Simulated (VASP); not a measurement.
# MgPd (Pm-3m) in VASP: relaxation of cell and atoms with PBEsol+U

Aim: the relaxation of cell and atoms of MgPd with PBEsol+U.

All numbers are computed with VASP 6.6.1; they aren't measurements. Logs are shortened: lines on timing, memory, paths and dates and some standing lists are left out, and cuts for length are marked.

**1. The cell of the first run**

Symmetry: Pm-3m, No. 221, cubic system. Conventional cell: a = 3.142 Å, b = 3.142 Å, c = 3.142 Å, α = 90.00°, β = 90.00°, γ = 90.00°. Mg (site symmetry m-3m) has 8 Pd at 2.72 Å and 6 Mg at 3.14 Å within 3.6 Å. Within 3.6 Å of Pd (site symmetry m-3m) lie 8 Mg at 2.72 Å and 6 Pd at 3.14 Å.

**2. Relaxation of cell and atoms, PBEsol+U, non-collinear spin, typed start**

INCAR reads:

```
ALGO = Normal
EDIFF = 1E-7
EDIFFG = -0.01
ENCUT = 600
GGA = PS
IBRION = 2
ISIF = 3
ISMEAR = -1
LASPH = T
LCHARG = F
LDAU = T
LDAUJ = 0 0
LDAUL = -1 2
LDAUPRINT = 1
LDAUTYPE = 2
LDAUU = 0 0.92
LMAXMIX = 4
LNONCOLLINEAR = T
LORBIT = 11
LREAL = F
LWAVE = F
MAGMOM = 0 0 0 0 0 0 -0.02 -0.97 0.243 0.229 0.923 -0.309
NELM = 150
NSW = 60
PREC = Accurate
SIGMA = 0.0657
```

KPOINTS reads:

```
k-points
0
Gamma
  7 7 7
```

POSCAR reads:

```
MgPd
1.0
    3.1415536100      3.1415536100      0.0000000000
    0.0000000000      3.1415536100      3.1415536100
    3.1415536100      0.0000000000      3.1415536100
Mg Pd
2 2
Direct
    0.0000000000      0.0000000000      0.0000000000
    0.5000000000      0.5000000000      0.5000000000
    0.2500000000      0.2500000000      0.2500000000
    0.7500000000      0.7500000000      0.7500000000
```

Potentials or basis: VASP PAW PBE potentials, release 64 (Mg, Pd).

The run is started by

```
> cat potpaw_PBE.64/Mg/POTCAR potpaw_PBE.64/Pd/POTCAR > POTCAR
> mpirun -np 1 vasp_ncl > vasp.out
```

OUTCAR:

```text
EDIFF = 1E-7
   EDIFFG = -0.01
   ENCUT = 600
   GGA = PS
   IBRION = 2
   ISIF = 3
   ISMEAR = -1
   LASPH = T
   LNONCOLLINEAR = T
   LORBIT = 11
   LREAL = F
   NELM = 150
   NSW = 60
   PREC = Accurate

 ion  position               nearest neighbor table
   1  0.000  0.000  0.000-   3 2.72   4 2.72   4 2.72   4 2.72   4 2.72   3 2.72   3 2.72   3 2.72
                             2 3.14   2 3.14   2 3.14   2 3.14   2 3.14   2 3.14
   2  0.500  0.500  0.500-   3 2.72   4 2.72   3 2.72   3 2.72   3 2.72   4 2.72   4 2.72   4 2.72
                             1 3.14   1 3.14   1 3.14   1 3.14   1 3.14   1 3.14
   3  0.250  0.250  0.250-   1 2.72   2 2.72   1 2.72   1 2.72   1 2.72   2 2.72   2 2.72   2 2.72
                             4 3.14   4 3.14   4 3.14   4 3.14   4 3.14   4 3.14
   4  0.750  0.750  0.750-   1 2.72   2 2.72   2 2.72   2 2.72   2 2.72   1 2.72   1 2.72   1 2.72
                             3 3.14   3 3.14   3 3.14   3 3.14   3 3.14   3 3.14

  LATTYP: Found a face centered cubic cell.
 ALAT       =     6.2831072200

  Lattice vectors:

 A1 = (   3.1415536100,   3.1415536100,   0.0000000000)
 A2 = (   0.0000000000,   3.1415536100,   3.1415536100)
 A3 = (   3.1415536100,   0.0000000000,   3.1415536100)

Analysis of symmetry for initial positions (statically):
=====================================================================
 Subroutine PRICEL returns following result:

  LATTYP: Found a simple cubic cell.
 ALAT       =     3.1415536100

  Lattice vectors:

 A1 = (   0.0000000000,   0.0000000000,  -3.1415536100)
 A2 = (   0.0000000000,   3.1415536100,   0.0000000000)
 A3 = (   3.1415536100,   0.0000000000,   0.0000000000)

   2 primitive cells build up your supercell.

 Routine SETGRP: Setting up the symmetry group for a
 face centered cubic supercell.

 Subroutine GETGRP returns: Found 48 space group operations
 (whereof 48 operations were pure point group operations)
 out of a pool of 48 trial point group operations.

The static configuration has the point symmetry O_h .

Analysis of symmetry for dynamics (positions and initial velocities):
=====================================================================
 Subroutine PRICEL returns following result:

  LATTYP: Found a simple cubic cell.
 ALAT       =     3.1415536100

  Lattice vectors:

 A1 = (   0.0000000000,   0.0000000000,  -3.1415536100)
 A2 = (   0.0000000000,   3.1415536100,   0.0000000000)
 A3 = (   3.1415536100,   0.0000000000,   0.0000000000)

   2 primitive cells build up your supercell.

 Routine SETGRP: Setting up the symmetry group for a
 face centered cubic supercell.

 Subroutine GETGRP returns: Found 48 space group operations
 (whereof 48 operations were pure point group operations)
 out of a pool of 48 trial point group operations.
[... 285 lines left out ...]
  0.0000  0.0000  0.8469 -0.0000  0.0000      0.0000 -0.0000  0.0000  0.0000 -0.0000
 -0.0000 -0.0000 -0.0000  0.8928  0.0000     -0.0000  0.0000 -0.0000 -0.0000 -0.0000
  0.0000 -0.0000  0.0000  0.0000  0.8469     -0.0000  0.0000  0.0000  0.0000 -0.0000

 occupancies and eigenvectors

  o =  0.8469  v =  0.0000 -0.0000  0.2541  0.0000  0.6398 -0.0000 -0.0000  0.5153 -0.0000 -0.3096      0.0000 -0.0000  0.1407  0.0000  0.0006 -0.0000 -0.0000  0.3795  0.0000  0.0307
  o =  0.8469  v = -0.0000  0.0000 -0.1274  0.0000 -0.3293 -0.0000 -0.0000  0.1462  0.0000  0.2074      0.0000 -0.0000 -0.0845 -0.0000 -0.5510 -0.0000  0.0000  0.6632  0.0000 -0.2455
  o =  0.8469  v = -0.0000 -0.0000 -0.2374 -0.0000 -0.1712 -0.0000 -0.0000 -0.0436  0.0000 -0.1024      0.0000  0.0000  0.6737  0.0000 -0.1370 -0.0000 -0.0000  0.1214 -0.0000  0.6439
  o =  0.8469  v =  0.0000 -0.0000  0.5522 -0.0000 -0.3613  0.0000 -0.0000 -0.2571  0.0000 -0.5584      0.0000 -0.0000 -0.2777  0.0000  0.0000 -0.0000  0.0000  0.2156  0.0000  0.2511
  o =  0.8928  v = -0.1102 -0.4816 -0.0000  0.0734 -0.0000 -0.0084  0.2219  0.0000 -0.3418  0.0000      0.0000  0.3602  0.0000  0.3089 -0.0000 -0.2691  0.2533 -0.0000  0.4719 -0.0000
  o =  0.8928  v = -0.5941  0.2032  0.0000  0.1717  0.0000 -0.1942  0.0307 -0.0000 -0.3612 -0.0000      0.0000  0.2078 -0.0000 -0.4363  0.0000  0.1218  0.3326  0.0000 -0.2196  0.0000
  o =  0.8928  v =  0.6698  0.1159 -0.0000  0.0164  0.0000 -0.0965 -0.2879 -0.0000 -0.1088  0.0000      0.0000  0.2049  0.0000 -0.2734  0.0000  0.1340  0.5278  0.0000  0.1427 -0.0000
  o =  0.8928  v = -0.2962 -0.1101  0.0000 -0.0078  0.0000  0.6035 -0.3512  0.0000  0.2948  0.0000      0.0000  0.2040  0.0000  0.0138  0.0000  0.4593  0.1268 -0.0000  0.2382  0.0000
  o =  0.8929  v = -0.2056  0.1348 -0.0000 -0.6995  0.0000 -0.3749 -0.3321  0.0000  0.1715  0.0000      0.0000  0.2651 -0.0000  0.2656  0.0000 -0.1225  0.1141 -0.0000 -0.0351 -0.0000
  o =  0.8929  v =  0.2372 -0.0627  0.0000 -0.1982 -0.0000  0.2111  0.2665  0.0000 -0.2395 -0.0000      0.0000  0.5936 -0.0000  0.0703 -0.0000  0.2691 -0.2826  0.0000 -0.4668 -0.0000

atom =   4  type =  2  l = 2

 onsite density matrix

spin component  1

  0.8928  0.0000  0.0000  0.0000 -0.0000      0.0000 -0.0000 -0.0000  0.0000  0.0000
  0.0000  0.8928 -0.0000 -0.0000 -0.0000      0.0000 -0.0000  0.0000 -0.0000 -0.0000
  0.0000 -0.0000  0.8469 -0.0000 -0.0000      0.0000 -0.0000 -0.0000  0.0000  0.0000
  0.0000 -0.0000 -0.0000  0.8928  0.0000     -0.0000  0.0000 -0.0000  0.0000 -0.0000
 -0.0000 -0.0000 -0.0000  0.0000  0.8469     -0.0000  0.0000 -0.0000  0.0000 -0.0000
[... 19 lines left out ...]
  0.8928 -0.0000 -0.0000 -0.0000  0.0000     -0.0000  0.0000  0.0000 -0.0000 -0.0000
 -0.0000  0.8928  0.0000  0.0000  0.0000     -0.0000  0.0000 -0.0000  0.0000  0.0000
 -0.0000  0.0000  0.8469  0.0000  0.0000     -0.0000  0.0000  0.0000 -0.0000 -0.0000
 -0.0000  0.0000  0.0000  0.8928 -0.0000      0.0000 -0.0000  0.0000 -0.0000  0.0000
  0.0000  0.0000  0.0000 -0.0000  0.8469      0.0000 -0.0000  0.0000 -0.0000  0.0000

 occupancies and eigenvectors

  o =  0.8469  v =  0.0000  0.0000  0.1934 -0.0000  0.1504  0.0000 -0.0000  0.4888 -0.0000 -0.0380      0.0000 -0.0000 -0.2173 -0.0000 -0.6209 -0.0000  0.0000 -0.4144 -0.0000  0.3085
  o =  0.8469  v = -0.0000 -0.0000 -0.0376 -0.0000  0.0870 -0.0000  0.0000 -0.2984 -0.0000  0.3247      0.0000 -0.0000 -0.1399  0.0000 -0.6337  0.0000  0.0000  0.6097 -0.0000 -0.0612
  o =  0.8469  v = -0.0000  0.0000  0.5877 -0.0000  0.0649  0.0000 -0.0000  0.0995  0.0000  0.4569      0.0000  0.0000 -0.4085 -0.0000  0.2179 -0.0000 -0.0000 -0.0808 -0.0000 -0.4592
  o =  0.8469  v =  0.0000 -0.0000 -0.6149 -0.0000  0.3365 -0.0000 -0.0000  0.3176 -0.0000  0.6110      0.0000  0.0000  0.0631 -0.0000  0.1333  0.0000  0.0000 -0.1066  0.0000 -0.0368
  o =  0.8928  v = -0.1568 -0.5668 -0.0000  0.1419 -0.0000 -0.0435 -0.0686  0.0000  0.6143 -0.0000      0.0000 -0.0944  0.0000 -0.1632 -0.0000  0.1878  0.3778 -0.0000 -0.1910  0.0000
  o =  0.8928  v =  0.4016 -0.3904 -0.0000 -0.3221 -0.0000  0.1709 -0.3624 -0.0000 -0.0401 -0.0000      0.0000  0.1054  0.0000 -0.5076 -0.0000 -0.2083 -0.2903  0.0000  0.1547 -0.0000
  o =  0.8928  v =  0.7564 -0.1366  0.0000  0.1173  0.0000 -0.1405  0.1797 -0.0000  0.0195  0.0000      0.0000  0.1295 -0.0000  0.3015  0.0000  0.4615  0.0535 -0.0000  0.1398 -0.0000
  o =  0.8928  v =  0.4167  0.2766  0.0000  0.0556 -0.0000  0.0203  0.3659  0.0000  0.3555  0.0000      0.0000 -0.1940 -0.0000 -0.1367 -0.0000 -0.6146  0.2027  0.0000 -0.1049 -0.0000
  o =  0.8929  v =  0.2043  0.0997  0.0000  0.5320 -0.0000 -0.1733 -0.5897  0.0000 -0.2291  0.0000      0.0000  0.0696  0.0000 -0.0117 -0.0000 -0.1539  0.1522 -0.0000 -0.4281 -0.0000
  o =  0.8929  v =  0.1631  0.2186  0.0000 -0.4229 -0.0000  0.3544 -0.2030 -0.0000 -0.0227  0.0000      0.0000 -0.5423  0.0000  0.0588  0.0000  0.3163  0.1214  0.0000 -0.4087 -0.0000

 number of electron      24.0000004 magnetization      -0.0000002      0.0000002      0.0000001

 Free energy of the ion-electron system (eV)
  ---------------------------------------------------
  ext. energy  EPLUGINS =         0.00000000
  ---------------------------------------------------
  free energy    TOTEN  =       -17.17336486 eV

  energy without entropy =      -17.15944532  energy(sigma->0) =      -17.16640509

 E-fermi :   6.8928     XC(G=0): -11.4477

 val. band max:        6.8754036439   @ k =   0.0000   0.4286   0.4286
 cond. band min:       6.9930246205   @ k =  -0.4286   0.1429  -0.2857
 fundamental gap:      0.1176209765
 Fermi energy:         6.8927679871

 k-point     1 :       0.0000    0.0000    0.0000
  band No.  band energies     occupation
      1      -0.8583      1.00000
      2      -0.8583      1.00000
      3       2.3793      1.00000
      4       2.3793      1.00000
      5       2.3793      1.00000
      6       2.3793      1.00000
[... 829 lines left out ...]
     31      13.1991      0.00000
     32      13.1991      0.00000

 [... further k-points ...]

------------------------ aborting loop because EDIFF is reached ----------------------------------------

  FORCE on cell =-STRESS in cart. coord.  units (eV):
  Direction    XX          YY          ZZ          XY          YZ          ZX
  --------------------------------------------------------------------------------------
  -------------------------------------------------------------------------------------
  Total        0.0034338      0.0034335      0.0034354      0.0000018      0.0000021      0.0000013
  in kB        0.0892569      0.0892483      0.0892971      0.0000468      0.0000536      0.0000334
  external PRESSURE =       0.0892674 kB  Pullay stress =       0.0000000 kB
[... 19 lines left out ...]
  FREE ENERGIE OF THE ION-ELECTRON SYSTEM (eV)
  ---------------------------------------------------
  free  energy   TOTEN  =       -17.1733648558 eV

  energy  without entropy=      -17.1594453165  energy(sigma->0) =      -17.16640509

 reached required accuracy - stopping structural energy minimisation

 total charge

# of ion       s       p       d       tot
------------------------------------------
    1        0.205   0.169   0.035   0.410
    2        0.205   0.169   0.035   0.410
    3        0.490   0.393   8.701   9.584
    4        0.490   0.393   8.701   9.584
--------------------------------------------------
tot          1.391   1.124  17.473  19.988

 magnetization (x)

# of ion       s       p       d       tot
------------------------------------------
    1        0.000   0.000   0.000   0.000
    2        0.000   0.000   0.000   0.000
    3        0.000   0.000  -0.000  -0.000
    4        0.000   0.000  -0.000  -0.000
--------------------------------------------------
tot          0.000   0.000  -0.000  -0.000

 magnetization (y)

# of ion       s       p       d       tot
------------------------------------------
    1        0.000  -0.000   0.000   0.000
    2        0.000  -0.000   0.000   0.000
    3       -0.000   0.000  -0.000  -0.000
    4       -0.000   0.000  -0.000  -0.000
--------------------------------------------------
tot         -0.000   0.000  -0.000  -0.000

 magnetization (z)

# of ion       s       p       d       tot
------------------------------------------
    1       -0.000  -0.000  -0.000  -0.000
    2       -0.000  -0.000  -0.000  -0.000
    3       -0.000  -0.000   0.000   0.000
    4       -0.000  -0.000   0.000   0.000
--------------------------------------------------
tot         -0.000  -0.000   0.000   0.000
```

Wall time 24 min (1 thread of AMD EPYC 7R13 (Zen 3), shared host); peak memory 0.79 GiB.

What came out:

| Property | Result |
| --- | --- |
| Free energy | -17.1734 eV |
| Relaxed volume | 15.41 Å³/atom |
| Relaxed cell | a = 4.434 Å, b = 4.434 Å, c = 4.434 Å, α = 60.00°, β = 60.00°, γ = 60.00° |
| Space group after relaxing (to 0.1 Å) | Pm-3m (No. 221) |
| Energy gained by relaxing | 0.2 meV/atom |
| Ionic steps | 3 |
| Pressure after relaxing | 0.0 GPa |
| Band gap on the k mesh | zero (bands 24 and 25 overlap by 3.81 eV) |
| Net moment | 0.00 μB per cell |
| Valence electrons inside the program's atomic spheres | Mg 0.41; Pd 9.58 |

Step by step:
| step | energy change (eV) | largest force (eV/Å) | pressure (GPa) | volume (Å³) |
| --- | --- | --- | --- | --- |
| 1 | 0.0000 | 0.0000 | -0.63 | 62.01 |
| 2 | -0.0006 | 0.0000 | 0.30 | 61.47 |
| 3 | -0.0007 | 0.0000 | 0.01 | 61.64 |

Final structure:
```xyz
4
Lattice="3.1352 3.1352 0.0000 0.0000 3.1352 3.1352 3.1352 0.0000 3.1352" Properties=species:S:1:pos:R:3 pbc="T T T"
Mg    0.0000    3.1352    3.1352
Mg    3.1352    3.1352    3.1352
Pd    1.5676    1.5676    1.5676
Pd    4.7029    4.7029    4.7029
```

Levels at points of the mesh, in eV from the Fermi level:
| k point | band 22 | band 23 | band 24 | band 25 | band 26 | band 27 |
| --- | --- | --- | --- | --- | --- | --- |
| (0.00, 0.00, 0.00) | -1.47 | 3.46 | 3.46 | 3.46 | 3.46 | 3.46 |

Moments on the atoms (μB; x, y, z):
```
Mg  0.00 0.00 0.00
Mg  0.00 0.00 0.00
Pd  0.00 0.00 0.00
Pd  0.00 0.00 0.00
```

Caveat: the PAW data sets were made with another functional, which shifts forces and pressure a little; the U is typed as a test and isn't derived for this compound. The state reached can hang on the start; a lower one may exist.

The gap in the log of VASP goes by the Fermi energy; the results here count the filled bands.